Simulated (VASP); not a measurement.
Calculation: RPBE GGA, VASP's PBE PAW potentials (set 64) (plane waves; VASP). For the first row: Run with 520 eV cut-off, 15×15×15 Γ-centred mesh, first-order Methfessel-Paxton smearing of 0.10 eV, potentials Ag.

| system | energy (eV/atom) |
|---|---|
| Ag (fcc) | -2.1951 |
| Ag atom | -0.1923 |

Atoms are spin-polarised in a large box without symmetry, with the spin fixed by Hund's rule (Ag: 4d¹⁰5s¹, one unpaired electron); no zero-point energy is added.

The cohesive energy is -0.1923 − (-2.1951) = 2.003 eV/atom. Measured: 2.972 eV/atom at 0 K (as given by Gábor I. Csonka et al., Physical Review B (2009), arXiv:0903.4037; from 0 K enthalpies of formation; zero-point vibration energy (9/8 kB θD) added).

The solid is elemental Ag in the fcc structure.
